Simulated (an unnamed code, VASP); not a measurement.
# Na3BiO3 (I-43m) in two plane-wave programs, part 2 of 3

One calculation is typed for both programs; each brings its own data sets. How far apart do they land? Of the first pair: The structure shown is the start of the unnamed-code relaxation below; VASP solves that cell, so the two are compared at the walk's first step.

VASP 6.6.1 and the unnamed code.

So far: Set-up; the unnamed code: relaxation, LDA.

### 3. VASP: single point, LDA, start cell, pair 1

Level of this step: LDA; plane waves and PAW (Na_pv, Bi_d, O) (VASP).

The same cell, functional (in two slightly different forms), mesh and smearing now go to VASP, with its own data sets.

Lines of VASP's logs that name or quote its potential files are left out.

Input file INCAR:

```
SYSTEM = Na3BiO3
PREC = Accurate
ENCUT = 520
EDIFF = 1E-06
NELM = 120
ISMEAR = -1
SIGMA = 0.01
LREAL = .FALSE.
ALGO = Normal
GGA = CA
NBANDS = 128
LORBIT = 11
LWAVE = .FALSE.
LCHARG = .FALSE.
ISIF = 2
LASPH = .TRUE.
GGA_COMPAT = .FALSE.
EFERMI = MIDGAP
KPAR = 4
```

Input file POSCAR:

```
Na3BiO3
1.0
   -4.7963410000      4.7963410000      4.7963410000
    4.7963410000     -4.7963410000      4.7963410000
    4.7963410000      4.7963410000     -4.7963410000
Na Bi O
12 4 12
Direct
    0.2464839343      0.7212086255      0.7212086255
    0.7212086255      0.7212086255      0.2464839343
    0.7212086255      0.2464839343      0.7212086255
    0.9999998958      0.5252752046      0.2787911660
    0.9999998958      0.2787911660      0.5252752046
    0.7535158572      0.4747246912      0.4747246912
    0.4747246912      0.4747246912      0.7535158572
    0.5252752046      0.2787911660      0.9999998958
    0.2787911660      0.9999998958      0.5252752046
    0.5252752046      0.9999998958      0.2787911660
    0.4747246912      0.7535158572      0.4747246912
    0.2787911660      0.5252752046      0.9999998958
    0.9999998958      0.7164361333      0.9999998958
    0.9999998958      0.9999998958      0.7164361333
    0.2835636582      0.2835636582      0.2835636582
    0.7164361333      0.9999998958      0.9999998958
    0.4855904741      0.2564525750      0.4855904741
    0.2564525750      0.4855904741      0.4855904741
    0.4855904741      0.4855904741      0.2564525750
    0.5144095259      0.7708621009      0.0000000000
    0.7708621009      0.0000000000      0.5144095259
    0.5144095259      0.0000000000      0.7708621009
    0.2291378991      0.7435474250      0.2291378991
    0.7708621009      0.5144095259      0.0000000000
    0.0000000000      0.5144095259      0.7708621009
    0.2291378991      0.2291378991      0.7435474250
    0.7435474250      0.2291378991      0.2291378991
    0.0000000000      0.7708621009      0.5144095259
```

Input file KPOINTS:

```
Automatic mesh
0
Gamma
4 4 4
0 0 0
```

PAW data sets: Na_pv, Bi_d and O (LDA family, release 64).

The run is started by

```console
$ mpirun -np 4 vasp_std
```

Numbers of over 12 decimals in the logs are rounded to 6 here.

The program printed:

```text
[banner, memory and clock lines left out]
running    4 mpi-ranks, on    1 nodes
 distrk:  each k-point on    1 cores,    4 groups
 distr:  one band on    1 cores,    1 groups

 POSCAR found type information on POSCAR NaBiO
 POSCAR found :  3 types and      28 ions
|                                                                             |
|               ----> ADVICE to this user running VASP <----                  |
|                                                                             |
|     You have a (more or less) 'large supercell' and for larger cells it     |
|     might be more efficient to use real-space projection operators.         |
|     Therefore, try LREAL= Auto in the INCAR file.                           |
|     Mind: For very accurate calculation, you might also keep the            |
|     reciprocal projection scheme (i.e. LREAL=.FALSE.).                      |
|                                                                             |

 LDA part: xc-table for (Slater(with rela. corr.)+CA(PZ))
 , standard interpolation
 POSCAR, INCAR and KPOINTS ok, starting setup
 FFT: planning ... GRIDC
 FFT: planning ... GRID_SOFT
 FFT: planning ... GRID
 WAVECAR not read
 entering main loop
       N       E                     dE             d eps       ncg     rms          rms(c)
DAV:   1     0.327568278408E+04    0.32757E+04   -0.10497E+05  2048   0.208E+03
DAV:   2     0.506118933593E+03   -0.27696E+04   -0.26982E+04  2120   0.624E+02
DAV:   3    -0.109409250826E+03   -0.61553E+03   -0.59041E+03  2280   0.272E+02
DAV:   4    -0.175976284052E+03   -0.66567E+02   -0.65488E+02  2392   0.818E+01
DAV:   5    -0.178500461925E+03   -0.25242E+01   -0.25030E+01  2368   0.166E+01    0.294E+01
DAV:   6    -0.145886420724E+03    0.32614E+02   -0.13380E+02  3200   0.676E+01    0.113E+01
DAV:   7    -0.146112917387E+03   -0.22650E+00   -0.21557E+01  2192   0.126E+01    0.687E+00
DAV:   8    -0.145604706553E+03    0.50821E+00   -0.78114E+00  2424   0.834E+00    0.442E+00
DAV:   9    -0.145218098549E+03    0.38661E+00   -0.14927E+00  2928   0.543E+00    0.661E-01
DAV:  10    -0.145232633774E+03   -0.14535E-01   -0.15779E-01  2312   0.193E+00    0.342E-01
DAV:  11    -0.145229176134E+03    0.34576E-02   -0.26162E-02  2736   0.855E-01    0.168E-01
DAV:  12    -0.145229026379E+03    0.14975E-03   -0.37642E-03  2808   0.326E-01    0.928E-02
DAV:  13    -0.145228946396E+03    0.79983E-04   -0.14747E-03  2536   0.168E-01    0.292E-02
DAV:  14    -0.145228937270E+03    0.91259E-05   -0.17655E-04  2520   0.759E-02    0.110E-02
DAV:  15    -0.145228936908E+03    0.36215E-06   -0.16753E-05  2712   0.186E-02    0.865E-03
DAV:  16    -0.145228936041E+03    0.86749E-06   -0.43430E-06  1848   0.116E-02
   1 F= -.14522894E+03 E0= -.14522894E+03  d E =0.000000E+00
```

From OUTCAR (step 3):

```text
ion  position               nearest neighbor table
   1  0.246  0.721  0.721-  18 2.31  16 3.22
   2  0.721  0.721  0.246-  19 2.31  14 3.22
   3  0.721  0.246  0.721-  17 2.31  13 3.22
   4  1.000  0.525  0.279-  28 2.31  13 3.22
   5  1.000  0.279  0.525-  25 2.31  14 3.22
   6  0.754  0.475  0.475-  27 2.31  15 3.22
   7  0.475  0.475  0.754-  26 2.31  15 3.22
   8  0.525  0.279  1.000-  24 2.31  16 3.22
   9  0.279  1.000  0.525-  22 2.31  14 3.22
  10  0.525  1.000  0.279-  21 2.31  16 3.22
  11  0.475  0.754  0.475-  23 2.31  15 3.22
  12  0.279  0.525  1.000-  20 2.31  13 3.22
  13  1.000  0.716  1.000-  25 2.08  24 2.08  23 2.08  12 3.22   4 3.22   3 3.22  15 3.85  16 3.85
                            14 3.85
  14  1.000  1.000  0.716-  21 2.08  28 2.08  26 2.08   9 3.22   5 3.22   2 3.22  15 3.85  16 3.85
                            13 3.85
  15  0.284  0.284  0.284-  17 2.08  18 2.08  19 2.08   6 3.22   7 3.22  11 3.22  14 3.85  13 3.85
                            16 3.85
  16  0.716  1.000  1.000-  22 2.08  20 2.08  27 2.08  10 3.22   8 3.22   1 3.22  15 3.85  14 3.85
                            13 3.85
  17  0.486  0.256  0.486-  15 2.08   3 2.31
  18  0.256  0.486  0.486-  15 2.08   1 2.31
  19  0.486  0.486  0.256-  15 2.08   2 2.31
  20  0.514  0.771  0.000-  16 2.08  12 2.31
  21  0.771  0.000  0.514-  14 2.08  10 2.31
  22  0.514  0.000  0.771-  16 2.08   9 2.31
  23  0.229  0.744  0.229-  13 2.08  11 2.31
  24  0.771  0.514  0.000-  13 2.08   8 2.31
  25  0.000  0.514  0.771-  13 2.08   5 2.31
  26  0.229  0.229  0.744-  14 2.08   7 2.31
  27  0.744  0.229  0.229-  16 2.08   6 2.31
  28  0.000  0.771  0.514-  14 2.08   4 2.31

  LATTYP: Found a body centered cubic cell.
 ALAT       =     9.5926820000

 Subroutine GETGRP returns: Found 24 space group operations
 (whereof 24 operations were pure point group operations)

The static configuration has the point symmetry T_d .

 Found      8 irreducible k-points:

   k-points           NKPTS =      8   k-points in BZ     NKDIM =      8   number of bands    NBANDS=    128

   dimension x,y,z NGX =    64 NGY =   64 NGZ =   64
   dimension x,y,z NGXF=   128 NGYF=  128 NGZF=  128

   ENCUT  =  520.0 eV  38.22 Ry    6.18 a.u.  15.45 15.45 15.45*2*pi/ulx,y,z

   NELECT =     216.0000    total number of electrons

 k-points in reciprocal lattice and weights: Automatic mesh
   0.00000000  0.00000000  0.00000000       0.016
   0.25000000  0.00000000  0.00000000       0.188
   0.50000000  0.00000000  0.00000000       0.094
   0.25000000  0.25000000  0.00000000       0.375
   0.25000000  0.25000000  0.25000000       0.031
  -0.25000000  0.25000000  0.25000000       0.094
   0.50000000  0.50000000  0.25000000       0.188
   0.50000000  0.50000000  0.50000000       0.016

 average (electrostatic) potential at core
       1 -43.9450       2 -43.9450       3 -43.9450       4 -43.9449       5 -43.9449
       6 -43.9450       7 -43.9450       8 -43.9449       9 -43.9449      10 -43.9449
      11 -43.9450      12 -43.9449      13-107.8914      14-107.8914      15-107.8914
      16-107.8914      17 -72.3235      18 -72.3235      19 -72.3235      20 -72.3235
      21 -72.3235      22 -72.3235      23 -72.3234      24 -72.3235      25 -72.3235
      26 -72.3234      27 -72.3234      28 -72.3235

 E-fermi :   3.0352

 k-point     1 :       0.0000    0.0000    0.0000
  band No.  band energies     occupation
    ...
    104       1.2162      2.00000
    105       1.2240      2.00000
    106       1.5729      2.00000
    107       1.5729      2.00000
    108       1.5729      2.00000
    109       4.4975      0.00000
    110       4.7931      0.00000
    111       4.7931      0.00000
    112       4.7931      0.00000
    113       5.7275      0.00000
    ...

 k-point     2 :       0.2500    0.0000    0.0000
  band No.  band energies     occupation
    ...
    104       1.1761      2.00000
    105       1.2276      2.00000
    106       1.3436      2.00000
    107       1.5440      2.00000
    108       1.5617      2.00000
    109       4.6342      0.00000
    110       4.7115      0.00000
    111       4.7362      0.00000
    112       5.0579      0.00000
    113       5.6552      0.00000
    ...

 k-point     3 :       0.5000    0.0000    0.0000
  band No.  band energies     occupation
    ...
    104       1.1436      2.00000
    105       1.2019      2.00000
    106       1.3715      2.00000
    107       1.4835      2.00000
    108       1.5492      2.00000
    109       4.6171      0.00000
    110       4.6302      0.00000
    111       4.6754      0.00000
    112       5.4276      0.00000
    113       5.7565      0.00000
    ...

  Total       -7.7506769     -7.7506769     -7.7506769      0.0000000      0.0000000      0.0000000
  in kB      -28.1358518    -28.1358518    -28.1358518      0.0000000      0.0000000      0.0000000
  external PRESSURE =     -28.1358518 kB  Pullay stress =       0.0000000 kB

  energy-cutoff  :      520.00
  volume of cell :      441.36
      direct lattice vectors                 reciprocal lattice vectors
    -4.796341000  4.796341000  4.796341000     0.000000000  0.104246133  0.104246133
     4.796341000 -4.796341000  4.796341000     0.104246133  0.000000000  0.104246133
     4.796341000  4.796341000 -4.796341000     0.104246133  0.104246133  0.000000000

 POSITION                                       TOTAL-FORCE (eV/Angst)
 -----------------------------------------------------------------------------------
      5.73610      1.18222      1.18222        -0.046023      0.000885      0.000885
      1.18222      1.18222      5.73610         0.000885      0.000885     -0.046023
      1.18222      5.73610      1.18222         0.000885     -0.046023      0.000885
     -0.93976      3.61412      5.97856         0.046023     -0.000885      0.000885
     -0.93976      5.97856      3.61412         0.046023      0.000885     -0.000885
      0.93976      3.61412      3.61412        -0.046023     -0.000885     -0.000885
      3.61412      3.61412      0.93976        -0.000885     -0.000885     -0.046023
      3.61412      5.97856     -0.93976        -0.000885      0.000885      0.046023
      5.97856     -0.93976      3.61412         0.000885      0.046023     -0.000885
      3.61412     -0.93976      5.97856        -0.000885      0.046023      0.000885
      3.61412      0.93976      3.61412        -0.000885     -0.046023     -0.000885
      5.97856      3.61412     -0.93976         0.000885     -0.000885      0.046023
      3.43627      6.15641      3.43627        -0.228248      0.228248     -0.228248
      3.43627      3.43627      6.15641        -0.228248     -0.228248      0.228248
      1.36007      1.36007      1.36007         0.228248      0.228248      0.228248
      6.15641      3.43627      3.43627         0.228248     -0.228248     -0.228248
      1.23003      3.42808      1.23003         0.003343     -0.228879      0.003343
      3.42808      1.23003      1.23003        -0.228879      0.003343      0.003343
      1.23003      1.23003      3.42808         0.003343      0.003343     -0.228879
      1.23003     -1.23003      6.16460         0.003343     -0.003343      0.228879
     -1.23003      6.16460      1.23003        -0.003343      0.228879      0.003343
      1.23003      6.16460     -1.23003         0.003343      0.228879     -0.003343
      3.56631     -1.36826      3.56631        -0.003343     -0.228879     -0.003343
     -1.23003      1.23003      6.16460        -0.003343      0.003343      0.228879
      6.16460      1.23003     -1.23003         0.228879      0.003343     -0.003343
      3.56631      3.56631     -1.36826        -0.003343     -0.003343     -0.228879
     -1.36826      3.56631      3.56631        -0.228879     -0.003343     -0.003343
      6.16460     -1.23003      1.23003         0.228879     -0.003343      0.003343
 -----------------------------------------------------------------------------------
    total drift:                                0.002805      0.002805      0.002807

  FREE ENERGIE OF THE ION-ELECTRON SYSTEM (eV)
  ---------------------------------------------------
  free  energy   TOTEN  =      -145.2289360408 eV

  energy  without entropy=     -145.2289360408  energy(sigma->0) =     -145.22893604

 total charge
# of ion       s       p       d       tot
------------------------------------------
    1        0.066   5.996   0.000   6.061
    2        0.066   5.996   0.000   6.061
    3        0.066   5.996   0.000   6.061
    4        0.066   5.996   0.000   6.061
    5        0.066   5.996   0.000   6.061
    6        0.066   5.996   0.000   6.061
    7        0.066   5.996   0.000   6.061
    8        0.066   5.996   0.000   6.061
    9        0.066   5.996   0.000   6.061
   10        0.066   5.996   0.000   6.061
   11        0.066   5.996   0.000   6.061
   12        0.066   5.996   0.000   6.061
   13        1.494   1.287  10.059  12.841
   14        1.494   1.287  10.059  12.841
   15        1.494   1.287  10.059  12.841
   16        1.494   1.287  10.059  12.841
   17        1.554   3.385   0.000   4.940
   18        1.554   3.385   0.000   4.940
   19        1.554   3.385   0.000   4.940
   20        1.554   3.385   0.000   4.940
   21        1.554   3.385   0.000   4.940
   22        1.554   3.385   0.000   4.940
   23        1.554   3.385   0.000   4.940
   24        1.554   3.385   0.000   4.940
   25        1.554   3.385   0.000   4.940
   26        1.554   3.385   0.000   4.940
   27        1.554   3.385   0.000   4.940
   28        1.554   3.385   0.000   4.940
--------------------------------------------------
tot         25.417 117.722  40.237 183.377

[... 3 further parts left out ...]
```

The gap is read on the k-mesh alone, so it is an upper bound where the band edges lie off the mesh.

### 4. Differences

Known differences besides the potentials themselves: the two LDA forms differ slightly; the data sets hold 240 valence electrons in the unnamed code (on its default PAW (the set named soft_2) files) and 216 in VASP; the cutoff is 420 eV in the unnamed code and 520 eV in VASP; VASP's log shows a relativistic correction to its local exchange, the unnamed code's none. Total energies have different zeros and are not compared.

Forces on 7 of the 28 atoms, those with the largest forces and the largest differences (eV/Å; atoms numbered as in POSCAR):

```csv
atom,"unnamed code x, y, z","VASP x, y, z"
Bi13,"-0.299, 0.299, -0.299","-0.228, 0.228, -0.228"
Bi14,"-0.299, -0.299, 0.299","-0.228, -0.228, 0.228"
Bi15,"0.299, 0.299, 0.299","0.228, 0.228, 0.228"
Bi16,"0.299, -0.299, -0.299","0.228, -0.228, -0.228"
O26,"-0.006, -0.006, -0.291","-0.003, -0.003, -0.229"
O27,"-0.291, -0.006, -0.006","-0.229, -0.003, -0.003"
O28,"0.291, -0.006, 0.006","0.229, -0.003, 0.003"
```

The forces differ by 35 meV/Å r.m.s., which is 28.7 % of the r.m.s. force of 0.123 eV/Å (both taken over all components).

### 5. The unnamed code: relaxation, LDA

This run makes the geometry at which the two programs are then compared. The cell compared in this pair holds 419.14 Å³, against 441.36 Å³ for the pair before.

The structure compared here is the end of the unnamed-code relaxation.

This is the run of step 2 again, met here at its other cell.

(Part 2 of 3 ends here.)

[Lines on the potential files, build, host, timing and source positions are cut from VASP's logs without a mark.]

[Logs are printed without paths, hosts, clocks, repeated set-up lines and the standing remarks that a program may print on its own settings, such as how far it seeks lower states.]

[Hosts, paths, dates, database ids (printed as entryN), source tags and the programs' standing remarks are cut or masked in the printed files.]

[VASP runs that did not converge can be left out without a line of their own.]
